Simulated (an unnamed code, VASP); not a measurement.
# Cross-check of NiSe between VASP and the unnamed code, part 2 of 2

One calculation is typed for both programs; each brings its own data sets and cutoff. How far apart do they land? The cell is taken from a series of VASP runs on this material, whose earlier steps may have relaxed, scaled or displaced it; both programs get it as it stands.

VASP 6.6.1 and the unnamed code.

So far: Starting point; VASP: relaxation of cell and atoms, PBEsol.

## 3. The unnamed code: relaxation of cell and atoms, PBEsol

Level of this step: the unnamed code beside VASP: Kohn-Sham DFT, plane waves, PBEsol (unnamed code).

The unnamed code runs on its default PAW (the set named soft_2) files.

The same cell, functional, mesh and smearing now go to the unnamed code, which takes its cutoff from its data sets.

input.yaml

```yaml
crystal:
  lattice:
    - [3.6529905108, 0.0, 0.0]
    - [-1.8264952554, 3.1635825821, 0.0]
    - [0.0, 0.0, 5.1028062074]
  atoms:
    - { symbol: Se, position: [0.6666666667, 0.3333333333, 0.75] }
    - { symbol: Se, position: [0.3333333333, 0.6666666667, 0.25] }
    - { symbol: Ni, position: [0.0, 0.0, 0.5], spin: 1.0 }
    - { symbol: Ni, position: [0.0, 0.0, 0.0], spin: 1.0 }
hamiltonian:
  xc: pbesol
  pseudopotentials: { kind: paw }
magnetization:
  spin_polarized: true
kpoints:
  mp_grid: { grid: [16, 16, 10] }
scf:
  occupations: { method: gaussian, width: 0.05 }
relax:
  f_tol: 0.01
  max_steps: 60
  cell: { stress_tol: 0.05 }
output:
  forces: true
  stress: true
```

Command:

```sh
$ dft run input.yaml --threads 4 --pin off --max-ram 9216MiB --backend cpu --events-out ev --progress --plain --runs-dir out
```

Numbers of over 12 decimals in the logs are rounded to 6 here.

The program printed:

```text
Engine: dft, aarch64-unknown-linux-gnu
Pseudopotentials: kind: paw
Pseudopotential: Se, paw, valence charge 16, recommended cutoff 420 eV (normal), Se.paw
Pseudopotential: Ni, paw, valence charge 18, recommended cutoff 420 eV (normal), Ni.paw
Functional definition: PBEsol
  exchange = pbesol_x
  correlation = pbesol_c
Crystal: 4 atoms, lattice volume = 58.971 Å³
Basis set: ecut = 420 eV, 1145 PW (Γ), exchange–correlation on 50×50×72 points (8 copies of the dense FFT grid, shifted against one another)
Bands: 42, of which v1, the nominal top of the filled ones, is band 34 counted from 1 (33 counted from 0)
Symmetry: 24 space group operations
Space group: P63/mmc (ITA 194), of the structure as read, at distance tolerance 3.9e-5 Å
Magnetic group: BNS 194.263 (UNI 1493), of the structure as read, at distance tolerance 3.9e-5 Å
k-points: 180 of 2560
Non-local potential: Se, projectors of the file, l = 0: 2, l = 1: 2, l = 2: 3, l = 3: 1
Non-local potential: Ni, projectors of the file, l = 0: 3, l = 1: 2, l = 2: 3, l = 3: 1
PAW form: soft (Blöchl's): semilocal exchange-correlation on the pseudo side does not see the compensation charge
PAW frozen core: Se, regenerated for the run's functional, and the local potential with it (the file was generated under x = pbe(κ = 0.804, μ = 0.219515), c = pbe(β = 0.066725))
PAW frozen core: Ni, regenerated for the run's functional, and the local potential with it (the file was generated under x = pbe(κ = 0.804, μ = 0.219515), c = pbe(β = 0.066725))
PAW one-centre angular grid: Se, 590 points (default); XC on 64 Gauss nodes
PAW one-centre angular grid: Ni, 590 points (default); XC on 64 Gauss nodes
Initial density: superposition of atomic densities (chi_scale 0.1, normalization cell)
Starting moments: Σ|m| = 2 μB on 2 of 4 sites
Initial wavefunctions: pseudopotential atomic-orbital guess
Functional: x = pbesol(κ = 0.804, μ = 0.123457), c = pbesol(β = 0.046)
iter 1 solved again at ethr=8.25e-4 eV; its pass at ethr=3.10e-3 eV (dr2=5.61e-1 eV) is discarded
SCF iter   1: F=—  HF=-22455.324983 eV  |F-HF|=—  |Δ(HF+E_count)|=         —  Δρ=3.57e-2 (↑1.54e-2 ↓3.57e-2)  dr2=5.65e-1  dr2_m=1.99e-1  M=1.497 μB ∫|m|=1.514 μB  β_m=0.30  ethr=8.25e-4  ⟨swp⟩=1.2  Hψ=69414  notcnv=0
Mixer restart at iter 1: flushing history
preconditioner: auto → Kerker (q_TF=auto, 2.794 Å⁻¹)  [metal: Δε(μ)=0.002 eV  Ē_g=9.321 eV  σ=0.050 eV  W_gap=0.03  n_scr=22 (ndim 8)  ℏωp=27.4 eV  f_vac=0.000  D(μ)=4.08/eV (n_scr^D=40)]
spin=Collinear: Kerker preconditioning applied to the charge; magnetization (m = ρ↑ − ρ↓) channel mixes plain (no charge-response kernel on spin).
SCF iter   2: F=—  HF=-22456.696919 eV  |F-HF|=—  |Δ(HF+E_count)|=    1.37e0  Δρ=4.04e-2 (↑1.25e-2 ↓4.04e-2)  dr2=8.81e-1  dr2_m=2.67e-1  M=1.283 μB ∫|m|=1.305 μB  β_m=0.65  ethr=8.25e-4  ⟨swp⟩=2.0  Hψ=17926  notcnv=0  defer=1
SCF iter   3: F=—  HF=-22458.586239 eV  |F-HF|=—  |Δ(HF+E_count)|=    1.89e0  Δρ=4.02e-2 (↑1.32e-2 ↓4.02e-2)  dr2=9.24e-1  dr2_m=3.29e-1  M=0.973 μB ∫|m|=1.007 μB  β_m=0.32  ethr=8.25e-4  ⟨swp⟩=3.0  Hψ=23214  notcnv=0  defer=34
SCF iter   4: F=—  HF=-22458.977278 eV  |F-HF|=—  |Δ(HF+E_count)|=   3.91e-1  Δρ=2.50e-2 (↑1.18e-2 ↓2.50e-2)  dr2=2.58e-1  dr2_m=1.53e-1  M=0.725 μB ∫|m|=0.752 μB  β_m=0.41  ethr=8.25e-4  ⟨swp⟩=2.0  Hψ=20016  notcnv=0  defer=1022
SCF iter   5: F=—  HF=-22459.579923 eV  |F-HF|=—  |Δ(HF+E_count)|=         —  Δρ=2.63e-2 (↑2.63e-2 ↓4.99e-3)  dr2=2.88e-1  dr2_m=8.57e-2  M=0.098 μB ∫|m|=0.114 μB  β_m=0.60  ethr=3.79e-4  ⟨swp⟩=3.0  Hψ=27444  notcnv=0  defer=1014
Mixer restart at iter 5: flushing history
SCF iter   6: F=—  HF=-22459.550236 eV  |F-HF|=—  |Δ(HF+E_count)|=   2.97e-2  Δρ=1.52e-2 (↑3.02e-3 ↓1.52e-2)  dr2=8.87e-2  dr2_m=2.68e-2  M=0.060 μB ∫|m|=0.069 μB  β_m=0.58  ethr=3.79e-4  ⟨swp⟩=3.0  Hψ=27726  notcnv=0  defer=1019
SCF iter   7: F=—  HF=-22459.533836 eV  |F-HF|=—  |Δ(HF+E_count)|=   1.64e-2  Δρ=1.16e-2 (↑1.16e-2 ↓2.97e-3)  dr2=7.35e-2  dr2_m=1.16e-2  M=0.046 μB ∫|m|=0.052 μB  β_m=0.57  ethr=1.30e-4  ⟨swp⟩=3.0  Hψ=30161  notcnv=0  defer=1019
SCF iter   8: F=—  HF=-22459.515905 eV  |F-HF|=—  |Δ(HF+E_count)|=   1.79e-2  Δρ=2.00e-3 (↑1.12e-3 ↓2.00e-3)  dr2=1.34e-3  dr2_m=1.19e-3  M=0.019 μB ∫|m|=0.021 μB  β_m=0.79  ethr=1.08e-4  ⟨swp⟩=2.0  Hψ=22406  notcnv=0  defer=1014
SCF iter   9: F=—  HF=-22459.516373 eV  |F-HF|=—  |Δ(HF+E_count)|=   4.68e-4  Δρ=4.89e-4 (↑3.57e-4 ↓4.89e-4)  dr2=1.90e-4  dr2_m=7.49e-5  M=0.004 μB ∫|m|=0.005 μB  β_m=0.77  ethr=1.96e-6  ⟨swp⟩=2.3  Hψ=21741  notcnv=0  defer=1014
SCF iter  10: F=—  HF=-22459.516362 eV  |F-HF|=—  |Δ(HF+E_count)|=   1.04e-5  Δρ=2.17e-4 (↑2.17e-4 ↓1.39e-4)  dr2=5.82e-5  dr2_m=1.84e-6  M=0.001 μB ∫|m|=0.001 μB  β_m=0.82  ethr=2.80e-7  ⟨swp⟩=2.1  Hψ=24161  notcnv=0  defer=1014
SCF iter  11: F=—  HF=-22459.516390 eV  |F-HF|=—  |Δ(HF+E_count)|=   2.79e-5  Δρ=1.21e-4 (↑1.21e-4 ↓1.09e-4)  dr2=2.33e-5  dr2_m=7.65e-8  M=0.000 μB ∫|m|=0.000 μB  β_m=0.89  ethr=8.56e-8  ⟨swp⟩=2.0  Hψ=21376  notcnv=0  defer=1014
SCF iter  12: F=—  HF=-22459.516394 eV  |F-HF|=—  |Δ(HF+E_count)|=   3.68e-6  Δρ=2.17e-5 (↑1.77e-5 ↓2.17e-5)  dr2=8.87e-7  dr2_m=6.59e-8  M=-0.000 μB ∫|m|=0.000 μB  β_m=0.95  ethr=3.43e-8  ⟨swp⟩=3.0  Hψ=25961  notcnv=0  defer=1014
SCF iter  13: F=—  HF=-22459.516394 eV  |F-HF|=—  |Δ(HF+E_count)|=   1.92e-7  Δρ=1.02e-5 (↑1.02e-5 ↓3.08e-6)  dr2=5.47e-8  dr2_m=1.54e-8  M=-0.000 μB ∫|m|=0.000 μB  β_m=0.97  ethr=1.30e-9  ⟨swp⟩=2.0  Hψ=20838  notcnv=0  defer=1014
SCF iter  14: F=—  HF=-22459.516394 eV  |F-HF|=—  |Δ(HF+E_count)|=   3.22e-8  Δρ=5.77e-6 (↑5.77e-6 ↓4.82e-6)  dr2=5.52e-8  dr2_m=2.01e-10  M=-0.000 μB ∫|m|=0.000 μB  β_m=0.99  ethr=8.04e-11  ⟨swp⟩=1.6  Hψ=17574  notcnv=0  defer=1014
SCF iter  15: F=—  HF=-22459.516394 eV  |F-HF|=—  |Δ(HF+E_count)|=   1.56e-9  Δρ=6.61e-7 (↑6.61e-7 ↓3.18e-7)  dr2=3.20e-10  dr2_m=5.39e-11  M=-0.000 μB ∫|m|=0.000 μB  β_m=0.94  ethr=8.04e-11  ⟨swp⟩=2.0  Hψ=18203  notcnv=0  defer=1014
SCF iter  16: F=-22459.516394 eV  HF=-22459.516394 eV  |F-HF|=7.35e-10  |Δ(HF+E_count)|=  3.64e-12  Δρ=6.52e-7 (↑6.16e-7 ↓6.52e-7)  dr2=7.66e-10  dr2_m=1.91e-13  M=-0.000 μB ∫|m|=0.000 μB  ethr=1.00e-12  ⟨swp⟩=1.5  Hψ=41563  notcnv=0
WARN: the starting moments were not kept: the SCF closed with an absolute magnetisation of 7.3e-7 μB, where they sum to 2 μB in size (2 sites). That is at most 0.1 of that sum. Measured as dr2_m measures the in/out step, that magnetisation stands 4.9e-13 eV from none, at or under the dr2_threshold of 1.0e-7 eV: it is no larger than a step whose dr2_m would equal this threshold. The system may hold no moment; this SCF [...]
SCF 1 converged in 16 iterations: F = -22459.516394 eV  dr2 = 7.66e-10
  greatest PAW one-centre occupation: 1.001 electrons in one spin orbital (limit 2), on the Ni atom at site 3 (counted from 0), in its partial waves of l = 1
relax step   1: F+E_penalty+E_count = -22459.51639431 eV  Δ(F+E_penalty+E_count) = +0.000e0 eV  max|allowed force component| = 3.412e-17 eV/Å  Δτ_max = 0.0000 Å  P = -0.290 GPa  Ω = 58.971 Å³  (16 SCF iters, dr2 threshold 1.00e-7 eV, accepted)
[...]
relax step   2: F+E_penalty+E_count = -22459.51652137 eV  Δ(F+E_penalty+E_count) = -1.271e-4 eV  max|allowed force component| = 5.089e-17 eV/Å  Δτ_max = 0.0000 Å  P = -0.072 GPa  Ω = 58.877 Å³  energy of the carried Pulay correction = +1.928e-5 eV  (7 SCF iters, dr2 threshold 2.35e-7 eV, accepted)
[...]
relax step   3: F+E_penalty+E_count = -22459.51653460 eV  Δ(F+E_penalty+E_count) = -1.324e-5 eV  max|allowed force component| = 3.238e-17 eV/Å  Δτ_max = 0.0000 Å  P = -0.001 GPa  Ω = 58.847 Å³  energy of the carried Pulay correction = +2.560e-5 eV  (7 SCF iters, dr2 threshold 1.33e-8 eV, accepted)
[...]
relax step   4: F+E_penalty+E_count = -22459.51650769 eV  Δ(F+E_penalty+E_count) = +2.691e-5 eV  max|allowed force component| = 3.238e-17 eV/Å  Δτ_max = 0.0000 Å  P = -0.000 GPa  Ω = 58.847 Å³  stress off target by 2.85e-3 GPa  SCF on the basis re-selected at this cell (its energy is not comparable with the rows above)  (8 SCF iters)
basis re-selected at this cell: Δ(F+E_penalty+E_count) = +2.691e-5 eV, ΔP = +0.000 GPa vs the last step (what re-selecting the basis moved, of the pressure what is left beyond the Pulay correction that the steps carried, after the strain that the cell walked since its last selection, with what the two solves' SCF thresholds leave and, on support functions, any second-order correction that the steps lacked; it is no m [...]
SCF converged after 8 iterations
Magnetization: -0.0000 μB (34.0000 up, 34.0000 down)
Absolute magnetization: 0.0000 μB (∫|ρ↑−ρ↓|, with the PAW one-centre terms)
Spin contamination: 0.0000 ħ² per cell (⟨S²⟩ above its minimum at these occupations)
Per-site moments (μB) at R_I (Å): [(-1.379393580863193e-9, 1.016017), (-1.3793934590932713e-9, 1.016017), (-6.873255863472171e-9, 1.016017), (-6.873255548786612e-9, 1.016017)]
Free energy (F): -22459.516508 eV
Harris-Foulkes:  -22459.516508 eV  (|F-HF|=1.46e-11)
Internal energy: -22459.512202 eV  (E = F + TS)
E sigma→0 (E₀):  -22459.514355 eV
Entropy (-TS):   -0.004306 eV (-1.076 meV/atom)
Fermi energy:    15.023998 eV
--- Per-component energies (eV) ---
  E_band       = -1267.673707
  E_kinetic    = 807.962582
  E_local      = -11891.549869  (includes V_loc(G=0)·N_el)
  E_nonlocal   = 104.452396
  E_hartree    = 5381.186038
  E_xc         = -376.148550
  E_vxc        = -415.694526  (∫ρ·V_xc dr)
  E_paw        = -6938.728699  (= ΣΔE_a)
  E_vpaw       = -635.215835  (= ΣTr[D̂ρ^β])
  E_aug_tail   = -0.000243  (compensation charges beyond the density's cutoff)
  E_ewald      = -9549.097335
  E_core_change = 2.411479  (= ΣΔE_core)
  E_smearing   = -0.004306  (= −TS)
  E_closure    = -0.000000  (closes the sum)
  Σ components = -22459.516508   (vs F -22459.516508, Δ=0.00e0)
--- Forces (eV/Å), atoms counted from 1 ---
  atom   1  Se     0.00000000    -0.00000000    -0.00000000
  atom   2  Se    -0.00000000     0.00000000     0.00000000
  atom   3  Ni    -0.00000000     0.00000000     0.00000000
  atom   4  Ni    -0.00000000    -0.00000000     0.00000000
  max |Σ_I F_I| component: 4.63e-18 eV/Å
--- Stress (GPa, compression-positive) ---
        0.001346      -0.000000      -0.000000
       -0.000000       0.001346      -0.000000
       -0.000000      -0.000000      -0.002850
  P = ⅓ Tr σ = -0.0001 GPa (-0.001 kbar)
--- Relaxed structure (3 steps of the walk, 3 accepted, 1 SCFs on fresh bases) ---
  F+E_penalty+E_count = -22459.51650769 eV   max|allowed force component| = 3.238e-17 eV/Å   (the final SCF, on the basis selected at the relaxed cell)
  cell:  # Å, volume = 58.8469 Å³
    - [3.649977, 0, 0]
    - [-1.824988, 3.160973, 0]
    - [0, 0, 5.100502]
  atoms:
    - { symbol: Se, position: [0.666667, 0.333333, 0.750000] }
    - { symbol: Se, position: [0.333333, 0.666667, 0.25] }
    - { symbol: Ni, position: [0, 0, 0.5] }
    - { symbol: Ni, position: [0, 0, 0] }
```

It took 56 s on 4 threads of Arm Neoverse V1, shared host; peak memory 0.85 GiB; 3.6 min of CPU time.

## 4. Differences

Known differences besides the potentials themselves: both relaxations stop at a tolerance, which leaves soft axes loose, and VASP keeps its plane-wave basis; the data sets hold 68 valence electrons in the unnamed code (default PAW (the set named soft_2) files) and 32 in VASP; the cutoff is 420 eV in the unnamed code and 520 eV in VASP; the unnamed code makes its cores anew for this functional, VASP keeps those of its PBE data sets; the unnamed code adds a Pulay correction to the stress that steers its cell, VASP none. Total energies have different zeros and are not compared.

Compared:

```
                                         quantity  unnamed  VASP  difference
                                      volume (Å³)   58.85  58.98     -0.23 %
edge a after relaxation, in the typed setting (Å)   3.650  3.653     -0.08 %
edge c after relaxation, in the typed setting (Å)   5.101  5.104     -0.07 %
```

The walks stopped with 0.00 GPa left in the unnamed code and -0.01 GPa in VASP; each walk ends within a tolerance, so the volume difference is uncertain by about these residues over the bulk modulus, most in soft cells.

## 5. Results

- difference in volume (relaxation of cell and atoms, PBEsol): -0.23 %

In words: The difference in volume is -0.23 % (relaxation of cell and atoms, PBEsol), within the 1.2 % picked in this series as the mark of a large difference, as far as the stopping tolerances let one tell. How closely two codes agree says nothing of how well the functional describes the real material.

[Lines on the potential files, build, host, timing and source positions are cut from VASP's logs without a mark.]

[Logs are printed without paths, hosts, clocks, repeated set-up lines and the standing remarks that a program may print on its own settings, such as how far it seeks lower states.]

[Hosts, paths, dates, database ids (printed as entryN), source tags and the programs' standing remarks are cut or masked in the printed files.]
